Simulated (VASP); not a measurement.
# SiOs (Pm-3m) in VASP: single point with r2SCAN

Aim: the single point of SiOs with r2SCAN.

Program: VASP 6.6.1. These are calculated values, not measurements. Logs are shortened: lines on timing, memory, paths and dates and some standing lists are left out, and cuts for length are marked.

## 1. The cell of the first run

It takes space group Pm-3m (No. 221, cubic). The conventional cell has a = 2.936 Å, b = 2.936 Å, c = 2.936 Å, α = 90.00°, β = 90.00°, γ = 90.00°. Si (site symmetry m-3m) has 8 Os at 2.54 Å as nearest neighbours. Around Os (site symmetry m-3m) lie 8 Si at 2.54 Å.

The cell comes from a database or a generator and needn't be the stable form of this composition.

## 2. Single point, r2SCAN (cell and atoms relaxed by PAW)

File POSCAR:

```
SiOs
1.0
    2.9358466619      0.0000000000      0.0000000000
    0.0000000000      2.9358466619      0.0000000000
    0.0000000000      0.0000000000      2.9358466619
Si Os
1 1
Direct
    0.5000000000      0.5000000000      0.5000000000
    0.0000000000      0.0000000000      0.0000000000
```

File INCAR.step1:

```
PREC = Accurate
ENCUT = 520
ISMEAR = -1
SIGMA = 0.08
LREAL = F
LASPH = T
NELM = 100
NBANDS = 13
GGA = PE
ALGO = Normal
EDIFF = 1E-4
LWAVE = T
LCHARG = F
```

File INCAR.step2:

```
PREC = Accurate
ENCUT = 520
EDIFF = 1E-7
ISMEAR = -1
SIGMA = 0.08
LREAL = F
LASPH = T
NELM = 100
ALGO = Normal
ISIF = 2
LWAVE = F
LCHARG = F
METAGGA = R2SCAN
LMIXTAU = T
NBANDS = 13
ISTART = 1
```

File KPOINTS:

```
regular mesh
0
Gamma
  14 14 14
```

Potentials or basis: VASP PAW PBE potentials, release 64 (Si, Os).

The run is started by

```bash
> cat potpaw_PBE.64/Si/POTCAR potpaw_PBE.64/Os/POTCAR > POTCAR
> cp INCAR.step1 INCAR
> mpirun -np 1 vasp_std > vasp.out
> cp INCAR.step2 INCAR
> mpirun -np 1 vasp_std > vasp.out
```

OUTCAR:

```text
PREC = Accurate
   ENCUT = 520
   EDIFF = 1E-7
   ISMEAR = -1
   LREAL = F
   LASPH = T
   NELM = 100
   ISIF = 2
   METAGGA = R2SCAN
   ISTART = 1

 ion  position               nearest neighbor table
   1  0.500  0.500  0.500-   2 2.54   2 2.54   2 2.54   2 2.54   2 2.54   2 2.54   2 2.54   2 2.54

   2  0.000  0.000  0.000-   1 2.54   1 2.54   1 2.54   1 2.54   1 2.54   1 2.54   1 2.54   1 2.54

  LATTYP: Found a simple cubic cell.
 ALAT       =     2.9358466619

  Lattice vectors:

 A1 = (   2.9358466619,   0.0000000000,   0.0000000000)
 A2 = (   0.0000000000,   2.9358466619,   0.0000000000)
 A3 = (   0.0000000000,   0.0000000000,   2.9358466619)

Analysis of symmetry for initial positions (statically):
=====================================================================
 Subroutine PRICEL returns:
 Original cell was already a primitive cell.

 Routine SETGRP: Setting up the symmetry group for a
 simple cubic supercell.

 Subroutine GETGRP returns: Found 48 space group operations
 (whereof 48 operations were pure point group operations)
 out of a pool of 48 trial point group operations.

The static configuration has the point symmetry O_h .

Analysis of symmetry for dynamics (positions and initial velocities):
=====================================================================
 Subroutine PRICEL returns:
 Original cell was already a primitive cell.

 Routine SETGRP: Setting up the symmetry group for a
 simple cubic supercell.

 Subroutine GETGRP returns: Found 48 space group operations
 (whereof 48 operations were pure point group operations)
 out of a pool of 48 trial point group operations.

The dynamic configuration has the point symmetry O_h .

 Subroutine INISYM returns: Found 48 space group operations
 (whereof 48 operations are pure point group operations),
 and found     1 'primitive' translations

----------------------------------------------------------------------------------------

                                     Primitive cell

  volume of cell :      25.3046

  direct lattice vectors                    reciprocal lattice vectors
     2.935846662  0.000000000  0.000000000     0.340617244  0.000000000  0.000000000
     0.000000000  2.935846662  0.000000000     0.000000000  0.340617244  0.000000000
     0.000000000  0.000000000  2.935846662     0.000000000  0.000000000  0.340617244

  length of vectors
     2.935846662  2.935846662  2.935846662     0.340617244  0.340617244  0.340617244

  position of ions in fractional coordinates (direct lattice)
     0.500000000  0.500000000  0.500000000
     0.000000000  0.000000000  0.000000000

  ion indices of the primitive-cell ions
   primitive index   ion index
                 1           1
                 2           2

----------------------------------------------------------------------------------------

 KPOINTS: regular mesh

Automatic generation of k-mesh.
 Grid dimensions read from file:
 generate k-points for:   14   14   14

 Generating k-lattice:

  Cartesian coordinates                     Fractional coordinates (reciprocal lattice)
     0.024329803  0.000000000  0.000000000     0.071428571  0.000000000  0.000000000
     0.000000000  0.024329803  0.000000000     0.000000000  0.071428571  0.000000000
     0.000000000  0.000000000  0.024329803     0.000000000  0.000000000  0.071428571

  Length of vectors
     0.024329803  0.024329803  0.024329803

  Shift w.r.t. Gamma in fractional coordinates (k-lattice)
     0.000000000  0.000000000  0.000000000

 Subroutine IBZKPT returns following result:
 ===========================================

 Found    120 irreducible k-points:

 Following reciprocal coordinates:
            Coordinates               Weight
  0.000000  0.000000  0.000000      1.000000
  0.071429  0.000000  0.000000      6.000000
  0.142857  0.000000  0.000000      6.000000
  0.214286  0.000000  0.000000      6.000000
  0.285714  0.000000  0.000000      6.000000
  0.357143  0.000000  0.000000      6.000000
[... 16 lines left out ...]
  0.285714  0.214286  0.000000     24.000000
  0.357143  0.214286  0.000000     24.000000
 [... further k-points ...]
   k-points           NKPTS =    120   k-points in BZ     NKDIM =    120   number of bands    NBANDS=     13
   number of dos      NEDOS =    301   number of ions     NIONS =      2
   total plane-waves  NPLWV =  13824
   dimension x,y,z NGX =    24 NGY =   24 NGZ =   24
   dimension x,y,z NGXF=    48 NGYF=   48 NGZF=   48
   ions per type =               1   1
   NGX,Y,Z   is equivalent  to a cutoff of  13.59, 13.59, 13.59 a.u.
   NGXF,Y,Z  is equivalent  to a cutoff of  27.18, 27.18, 27.18 a.u.
 SYSTEM =  unknown system
   PREC   = accura    normal or accurate (medium, high low for compatibility)
   ISTART =      1    job   : 0-new  1-cont  2-samecut
   ICHARG =      0    charge: 1-file 2-atom 10-const
   ISPIN  =      1    spin polarized calculation?
   LNONCOLLINEAR =      F non collinear calculations
   LSORBIT =      F    spin-orbit coupling
   LASPH  =      T    aspherical Exc in radial PAW
   ENCUT  =  520.0 eV  38.22 Ry    6.18 a.u.   5.46  5.46  5.46*2*pi/ulx,y,z
   NELM   =    100;   NELMIN=  2; NELMDL=  0     # of ELM steps
   EDIFF  = 0.1E-06   stopping-criterion for ELM
   LREAL  =      F    real-space projection
   EDIFFG = 0.1E-05   stopping-criterion for IOM
   NSW    =      0    number of steps for IOM
   IBRION =     -1    ionic relax: 0-MD 1-quasi-New 2-CG
   NFREE  =      0    steps in history (QN), initial steepest desc. (CG)
   ISIF   =      2    stress and relaxation
   ISYM   =      2    0-nonsym 1-usesym 2-fastsym
   POTIM  = 0.5000    time-step for ionic-motion
   TEBEG  =    0.0;   TEEND  =   0.0 temperature during run
   PSTRESS=    0.0 pullay stress
   NELECT =      12.0000    total number of electrons
   NUPDOWN=      -1.0000    fix difference up-down
   EMIN   =  10.00;   EMAX   =-10.00  energy-range for DOS
   EFERMI =   0.00;   METHOD = LEGACY
   ISMEAR =    -1;   SIGMA  =   0.08  broadening in eV -4-tet -1-fermi 0-gaus
   EFERMI_NEDOS =   21; number of points for ismear=-14 and -15
   IALGO  =     38    algorithm
   IMIX   =      4    mixing-type and parameters
     AMIX     =   0.40;   BMIX     =  1.00
     AMIX_MAG =   1.60;   BMIX_MAG =  1.00
  volume/ion in A,a.u.               =      12.65        85.38
  Fermi-wavevector in a.u.,A,eV,Ry     =   1.276640  2.412500 22.174917  1.629810
  Thomas-Fermi vector in A             =   2.409285
   LORBIT       =      0    0 simple, 1 ext, 2 COOP (PROOUT), +10 PAW based schemes
   METAGGA = R2SCAN    functional components
   LHFCALC =     F    Hartree Fock is set to
   AEXX    =    0.0000 exact exchange contribution
   IVDW    =     0    specifies the selected vdW correction
   LEPSILON=     F    determine dielectric tensor
   LRPA    =     F    only Hartree local field effects (RPA)
 non-spin polarized calculation
  energy-cutoff  :      520.00
  volume of cell :       25.30
 maximum number of plane-waves:       707
 NGX is ok and might be reduce to    24
   NGX = 11   NGY = 11   NGZ = 11

 number of electron      11.9999999 magnetization

 Free energy of the ion-electron system (eV)
  ---------------------------------------------------
  ext. energy  EPLUGINS =         0.00000000
  ---------------------------------------------------
  free energy    TOTEN  =       -62.48678613 eV

  energy without entropy =      -62.48072884  energy(sigma->0) =      -62.48375749

 E-fermi :  11.3833     XC(G=0): -14.3396

 val. band max:       11.3134085729   @ k =   0.4286   0.4286   0.3571
 cond. band min:      11.3919057833   @ k =   0.5000   0.4286   0.3571
 fundamental gap:      0.0784972103
 Fermi energy:        11.3832735218

 k-point     1 :       0.0000    0.0000    0.0000
  band No.  band energies     occupation
      1      -3.6534      2.00000
      2       5.4235      2.00000
      3       5.4235      2.00000
      4      10.6153      1.99986
      5      10.6153      1.99986
      6      10.6153      1.99986
      7      13.6547      0.00000
      8      13.6547      0.00000
      9      13.6547      0.00000
     10      21.6820      0.00000
     11      21.6963      0.00000
     12      21.6963      0.00000
     13      30.8990      0.00000

 k-point     2 :       0.0714    0.0000    0.0000
  band No.  band energies     occupation
      1      -3.5409      2.00000
      2       5.4317      2.00000
      3       5.4719      2.00000
      4      10.2972      2.00000
      5      10.2972      2.00000
      6      10.6367      1.99982
      7      13.2713      0.00000
      8      14.0442      0.00000
      9      14.0442      0.00000
     10      21.3357      0.00000
     11      21.7206      0.00000
     12      22.3409      0.00000
     13      30.2251      0.00000

 k-point     3 :       0.1429    0.0000    0.0000
  band No.  band energies     occupation
      1      -3.2082      2.00000
      2       5.3902      2.00000
      3       5.6118      2.00000
      4       9.6352      2.00000
      5       9.6352      2.00000
      6      10.6975      1.99962
      7      12.4980      0.00000
      8      14.9245      0.00000
      9      14.9245      0.00000
     10      20.4420      0.00000
     11      21.8064      0.00000
     12      23.9662      0.00000
     13      28.7737      0.00000
[... 305 lines left out ...]
 k-point    23 :       0.2857    0.2143    0.0000
  band No.  band energies     occupation
      1      -1.1186      2.00000
      2       4.6558      2.00000
      3       5.9964      2.00000
      4       7.6540      2.00000
      5       8.5751      2.00000
      6       9.6694      2.00000
      7      12.7704      0.00000
      8      14.6557      0.00000
      9      18.5336      0.00000
     10      19.0814      0.00000
     11      22.9974      0.00000
     12      24.4445      0.00000
     13      25.1711      0.00000

 k-point    24 :       0.3571    0.2143    0.0000
  band No.  band energies     occupation
      1      -0.3514      2.00000
      2       3.7802      2.00000
      3       6.2970      2.00000
      4       7.5356      2.00000
      5       8.2029      2.00000
      6       9.7591      2.00000
      7      12.7319      0.00000
      8      15.4163      0.00000
      9      18.4906      0.00000
     10      19.1243      0.00000
     11      21.5933      0.00000
     12      23.8327      0.00000
     13      25.6072      0.00000

 [... further k-points ...]
[... 5 lines left out ...]
  --------------------------------------------------------------------------------------
  -------------------------------------------------------------------------------------
  Total        0.2095945      0.2095945      0.2095945     -0.0000000      0.0000000     -0.0000000
  in kB       13.2705908     13.2705908     13.2705908     -0.0000000      0.0000000     -0.0000000
  external PRESSURE =      13.2705908 kB  Pullay stress =       0.0000000 kB

 VOLUME and BASIS-vectors are now :
 -----------------------------------------------------------------------------
  energy-cutoff  :      520.00
  volume of cell :       25.30
      direct lattice vectors                 reciprocal lattice vectors
     2.935846662  0.000000000  0.000000000     0.340617244  0.000000000  0.000000000
     0.000000000  2.935846662  0.000000000     0.000000000  0.340617244  0.000000000
     0.000000000  0.000000000  2.935846662     0.000000000  0.000000000  0.340617244

 POSITION                                       TOTAL-FORCE (eV/Angst)
 -----------------------------------------------------------------------------------
      1.46792      1.46792      1.46792         0.000000      0.000000      0.000000
      0.00000      0.00000      0.00000         0.000000      0.000000      0.000000
 -----------------------------------------------------------------------------------
    total drift:                               -0.000000      0.000000      0.000000

  FREE ENERGIE OF THE ION-ELECTRON SYSTEM (eV)
  ---------------------------------------------------
  free  energy   TOTEN  =       -62.4867861298 eV

  energy  without entropy=      -62.4807288443  energy(sigma->0) =      -62.48375749
```

It took 1.9 min on 1 thread of AMD EPYC 7R43 (Zen 3), shared host; peak memory 0.14 GiB.

Results:

```yaml
Free_energy: -62.4868 eV
Pressure: 1.3 GPa
Band_gap_on_the_k_mesh: none (metal or under the smearing width)
```

Caveat: the PAW data sets were made with another functional, which shifts forces and pressure a little. Spin-orbit coupling is left out, which matters for the levels of Os.
